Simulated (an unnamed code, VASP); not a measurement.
# Cross-check of Si2Ni between VASP and the unnamed code, part 2 of 2

Aim: how closely do two programs agree when they are given the same cell, functional and k mesh? The cell is taken from a series of runs on this material, whose earlier steps may have relaxed, scaled, displaced or heated it; both programs get it as it stands.

VASP 6.6.1 and the unnamed code.

So far: Starting point; VASP: zone-centre phonons, PBEsol.

## 3. The unnamed code: zone-centre phonons, PBEsol

Level of this step: the unnamed code beside VASP: Kohn-Sham DFT, plane waves, PBEsol (unnamed code).

The unnamed code runs on its PAW soft_1 files.

The same cell, functional, mesh and smearing now go to the unnamed code, which takes its cutoff from its data sets.

The input, input.yaml:

```yaml
crystal:
  lattice:
    - [0.0, 2.7291802374, 2.6139498912]
    - [2.7291802374, 0.0, 2.6139498912]
    - [2.7291802374, 2.7291802374, 0.0]
  atoms:
    - { symbol: Si, position: [0.25, 0.25, 0.25] }
    - { symbol: Si, position: [0.75, 0.75, 0.75] }
    - { symbol: Ni, position: [0.0, 0.0, 0.0] }
kpoints:
  mp_grid: { grid: [16, 16, 16] }
hamiltonian:
  xc: pbesol
  pseudopotentials: { kind: paw, paw: { folder: soft_1 }, xc_functional: pbe }
scf:
  occupations: { method: methfessel_paxton, width: 0.2 }
output:
  eigenvalues: true
phonons:
  method: dfpt
```

The run is started by

```bash
$ dft run input.yaml --threads 4 --pin off --max-ram 10240MiB --backend cpu --events-out ev --progress --plain --runs-dir out
```

Numbers of over 12 decimals in the logs are rounded to 6 here.

Log:

```text
zone centre: on kpoints.mp_grid the ground state, and the responses unless they are solved on pairs of k-points, stand on 621 of the mesh's 4096 k-points, reduced under 4 symmetry operations, with k and −k counted as one. Each operation leaves every solved displacement unchanged or reverses it
Engine: dft, aarch64-unknown-linux-gnu
Pseudopotentials: kind: paw
Pseudopotential: Si, paw, valence charge 4, recommended cutoff 420 eV (normal), soft_1/Si.paw
Pseudopotential: Ni, paw, valence charge 18, recommended cutoff 420 eV (normal), soft_1/Ni.paw
Functional definition: PBEsol
  exchange = pbesol_x
  correlation = pbesol_c
Crystal: 3 atoms, lattice volume = 38.940 Å³
Basis set: ecut = 420 eV, 757 PW (Γ), exchange–correlation on 54×54×54 points (8 copies of the dense FFT grid, shifted against one another)
Bands: 17, of which v1, the nominal top of the filled ones, is band 13 counted from 1 (12 counted from 0)
Symmetry: 16 space group operations
k-points: 621 of 4096 (irreducible under 4 space group operations, time reversal used)
Non-local potential: Si, projectors of the file, l = 0: 2, l = 1: 2, l = 2: 1
Non-local potential: Ni, projectors of the file, l = 0: 3, l = 1: 2, l = 2: 3, l = 3: 1
PAW form: soft (Blöchl's): semilocal exchange-correlation on the pseudo side does not see the compensation charge
PAW frozen core: Si, regenerated for the run's functional, and the local potential with it (the file was generated under x = pbe(κ = 0.804, μ = 0.219515), c = pbe(β = 0.066725))
PAW frozen core: Ni, regenerated for the run's functional, and the local potential with it (the file was generated under x = pbe(κ = 0.804, μ = 0.219515), c = pbe(β = 0.066725))
PAW one-centre angular grid: Si, 110 points (default); XC on 64 Gauss nodes
PAW one-centre angular grid: Ni, 590 points (default); XC on 64 Gauss nodes
Initial density: superposition of atomic densities (chi_scale 0.1, normalization cell, long waves kept (reshape's long-wave potential 0.00 eV rms))
Initial wavefunctions: pseudopotential atomic-orbital guess
Functional: x = pbesol(κ = 0.804, μ = 0.123457), c = pbesol(β = 0.046)
SCF iter   1: F=—  HF=-7050.168953 eV  |F-HF|=—  |Δ(HF+E_count)|=         —  Δρ=8.37e-2  dr2=3.66e0  ethr=3.10e-3  ⟨swp⟩=5.3  Hψ=53660  notcnv=0
preconditioner: auto → Kerker (q_TF=auto, 2.551 Å⁻¹)  [metal: Δε(μ)=0.016 eV  Ē_g=8.921 eV  σ=0.200 eV  W_gap=0.07  n_scr=14 (ndim 8)  ℏωp=25.2 eV  f_vac=0.000  D(μ)=0.80/eV (n_scr^D=0)]
SCF iter   2: F=—  HF=-7049.663642 eV  |F-HF|=—  |Δ(HF+E_count)|=   5.05e-1  S|Δr|=    0.00e0  Δρ=3.93e-2  dr2=1.07e0  ethr=3.10e-3  ⟨swp⟩=2.1  Hψ=18171  notcnv=0  defer=12
SCF iter   3: F=—  HF=-7049.352602 eV  |F-HF|=—  |Δ(HF+E_count)|=   3.11e-1  S|Δr|=    0.00e0  Δρ=2.34e-2  dr2=2.25e-1  ethr=3.10e-3  ⟨swp⟩=2.8  Hψ=20306  notcnv=0  defer=12
SCF iter   4: F=—  HF=-7049.317987 eV  |F-HF|=—  |Δ(HF+E_count)|=   3.46e-2  S|Δr|=    0.00e0  Δρ=9.46e-3  dr2=2.61e-2  ethr=8.65e-4  ⟨swp⟩=2.0  Hψ=17563  notcnv=0  defer=10
SCF iter   5: F=—  HF=-7049.317642 eV  |F-HF|=—  |Δ(HF+E_count)|=   3.45e-4  S|Δr|=    0.00e0  Δρ=4.40e-3  dr2=6.98e-3  ethr=1.00e-4  ⟨swp⟩=2.2  Hψ=15271  notcnv=0  defer=6
SCF iter   6: F=—  HF=-7049.317282 eV  |F-HF|=—  |Δ(HF+E_count)|=   3.60e-4  S|Δr|=    0.00e0  Δρ=2.14e-3  dr2=1.74e-3  ethr=2.69e-5  ⟨swp⟩=1.0  Hψ=10551  notcnv=0  defer=6
SCF iter   7: F=—  HF=-7049.317131 eV  |F-HF|=—  |Δ(HF+E_count)|=   1.52e-4  S|Δr|=    0.00e0  Δρ=2.85e-4  dr2=3.64e-5  ethr=6.70e-6  ⟨swp⟩=1.0  Hψ=10661  notcnv=0  defer=6
SCF iter   8: F=—  HF=-7049.317134 eV  |F-HF|=—  |Δ(HF+E_count)|=   3.17e-6  S|Δr|=    0.00e0  Δρ=2.68e-5  dr2=3.33e-7  ethr=1.40e-7  ⟨swp⟩=2.4  Hψ=15282  notcnv=0  defer=6
SCF iter   9: F=—  HF=-7049.317151 eV  |F-HF|=—  |Δ(HF+E_count)|=   1.70e-5  S|Δr|=    0.00e0  Δρ=5.30e-6  dr2=7.40e-9  ethr=1.28e-9  ⟨swp⟩=2.0  Hψ=16007  notcnv=0  defer=6
SCF iter  10: F=—  HF=-7049.317151 eV  |F-HF|=—  |Δ(HF+E_count)|=  2.82e-10  S|Δr|=    0.00e0  Δρ=9.67e-7  dr2=2.05e-10  ethr=2.85e-11  ⟨swp⟩=2.6  Hψ=17648  notcnv=0  defer=6
SCF iter  11: F=—  HF=-7049.317151 eV  |F-HF|=—  |Δ(HF+E_count)|=  1.33e-10  S|Δr|=    0.00e0  Δρ=2.39e-7  dr2=2.30e-11  ethr=1.00e-12  ⟨swp⟩=2.4  Hψ=17469  notcnv=0  defer=6
SCF iter  12: F=-7049.317151 eV  HF=-7049.317151 eV  |F-HF|=7.28e-12  |Δ(HF+E_count)|=  1.82e-12  S|Δr|=    0.00e0  Δρ=5.67e-8  dr2=9.75e-13  ethr=1.00e-12  ⟨swp⟩=5.5  Hψ=45364  notcnv=0
the search or the solves at the SCF's close seem to have found levels that the self-consistency loop had missed (the run counts 2). By its estimate they hold under 1e-12 electrons; where the run keeps them, the occupations were computed again with them
SCF 1 converged in 12 iterations: F = -7049.317151 eV  dr2 = 9.75e-13
  greatest PAW one-centre occupation: 1.000 electrons in one spin orbital (limit 2), on the Ni atom at site 2 (counted from 0), in its partial waves of l = 1
DFPT response loops at Γ: preconditioner auto → Kerker (q_TF=auto, 2.551 Å⁻¹) (partly filled bands, converged f_vac=0.000); β = 1.00, the filter's whole step (`scf.mixing.beta` (0.50) is not read by the response loops under this deck's `scf.mixing.preconditioner`; to damp them name `kerker` or `kerker_dos`, under which they read `scf.mixing.beta`, and type it under 1.00, their step now; both keys bind the ground state too); Broyden in place of MSR1
SCF converged after 12 iterations
Stability not checked: this state was not tested for a lower state beside it, because cold or Methfessel-Paxton smearing, or corrected tetrahedra, fill the levels in a way that the test cannot read (fill_not_monotonic; see scf.lower_state_search)
Free energy (F): -7049.317151 eV
Harris-Foulkes:  -7049.317151 eV  (|F-HF|=7.28e-12)
Internal energy: -7049.317165 eV  (E = F + TS)
E sigma→0 (E₀):  -7049.317154 eV
Entropy (-TS):   0.000014 eV (0.005 meV/atom)
Fermi energy:    13.357549 eV
--- Per-component energies (eV) ---
  E_band       = -342.755251
  E_kinetic    = 430.436710
  E_local      = -4186.991985  (includes V_loc(G=0)·N_el)
  E_nonlocal   = -75.377165
  E_hartree    = 2165.585170
  E_xc         = -228.703468
  E_vxc        = -247.304165  (∫ρ·V_xc dr)
  E_paw        = -2614.234374  (= ΣΔE_a)
  E_vpaw       = -594.689975  (= ΣTr[D̂ρ^β])
  E_aug_tail   = 0.000922  (compensation charges beyond the density's cutoff)
  E_ewald      = -2540.293386
  E_core_change = 0.260411  (= ΣΔE_core)
  E_smearing   = 0.000014  (= −TS)
  E_closure    = 0.000000  (closes the sum)
  Σ components = -7049.317151   (vs F -7049.317151, Δ=0.00e0)
--- Band table (eV; the first three rows and the last of 621) ---
  k-point 0: bands = [... 9 lower, 9.8234, 13.1957, 14.7360, 15.2886, 15.2886, 15.4003, 15.4003, 15.8568]
  k-point 1: bands = [... 9 lower, 9.8114, 13.1063, 14.2157, 14.7321, 14.7513, 15.9120, 15.9308, 16.5825]
  k-point 2: bands = [... 9 lower, 9.7804, 12.4827, 13.9928, 14.1858, 14.2309, 16.2407, 16.2913, 17.2484]
  k-point 620: bands = [... 9 lower, 9.6842, 9.6842, 9.9101, 10.1712, 12.7829, 14.5070, 21.1686, 21.6400]
--- Phonons (Γ-DFPT): 4 representative perturbations + reference, on 621 of 4096 k-points (Σ response iterations 12) ---
  k mesh reduced under 4 symmetry operations, with k and −k counted as one. Each operation leaves every solved displacement unchanged or reverses it
  ASR residual: 3.088e-5 → 0.000e0 eV/Å²; symmetrization residual: 9.952e-7 eV/Å²
  ASR residual per site (eV/Å²): 4.02e-6 4.02e-6 3.09e-5
  Γ frequencies (cm⁻¹): 0.00 0.00 0.00 309.37 315.26 315.26 318.63 318.63 370.96
  non-analytic LO–TO correction: not included (Born effective charges unavailable; polar crystals: no LO–TO splitting at Γ)
```

It took 42 s on 4 threads of Arm Neoverse V2, shared host; peak memory 1.5 GiB.

Reading the cycles: dr2 is the Hartree energy of the density residual (eV), the measure of convergence; HF is the Harris–Foulkes estimate of the energy, which meets the free energy F at convergence.

## 4. Differences

Known differences besides the potentials themselves: the data sets hold 26 valence electrons in the unnamed code (on its PAW soft_1 files) and 18 in VASP; the cutoff is 420 eV in the unnamed code and 600 eV in VASP; the unnamed code makes its cores anew for this functional, VASP keeps those of its PBE data sets. Total energies have different zeros and are not compared.

Both answers:

```tsv
quantity	unnamed code	VASP	difference
optical mode 1 (cm⁻¹)	309.4	310.0	-0.21 %
optical mode 2 to 3 (cm⁻¹)	315.3	316.3	-0.32 %
optical mode 4 to 5 (cm⁻¹)	318.6	317.9	+0.24 %
optical mode 6 (cm⁻¹)	371.0	370.4	+0.15 %
```

Modes are paired by rising frequency, not by their patterns, so a pair may set unlike modes beside each other; they are those without the splitting of longitudinal modes.

## 5. Outcome

```json
{"r.m.s. difference of the optical zone-centre modes, each program's sorted by frequency (zone-centre phonons, PBEsol)": "0.82 cm⁻¹"}
```

**Reading.** The r.m.s. difference of the optical zone-centre modes, each program's sorted by frequency is 0.82 cm⁻¹ (zone-centre phonons, PBEsol). The data sets hold unlike numbers of valence electrons (26 in the unnamed code and 18 in VASP), so part of the differences may come from the potentials. How closely two codes agree says nothing of how well the functional describes the real material.

[Lines on the potential files, build, host, timing and source positions are cut from VASP's logs without a mark.]

[Logs are printed without paths, hosts, clocks, repeated set-up lines and the standing remarks that a program may print on its own settings, such as how far it seeks lower states.]

[Hosts, paths, dates, database ids (printed as entryN), source tags and the programs' standing remarks are cut or masked in the printed files.]

[VASP runs that did not converge can be left out without a line of their own.]
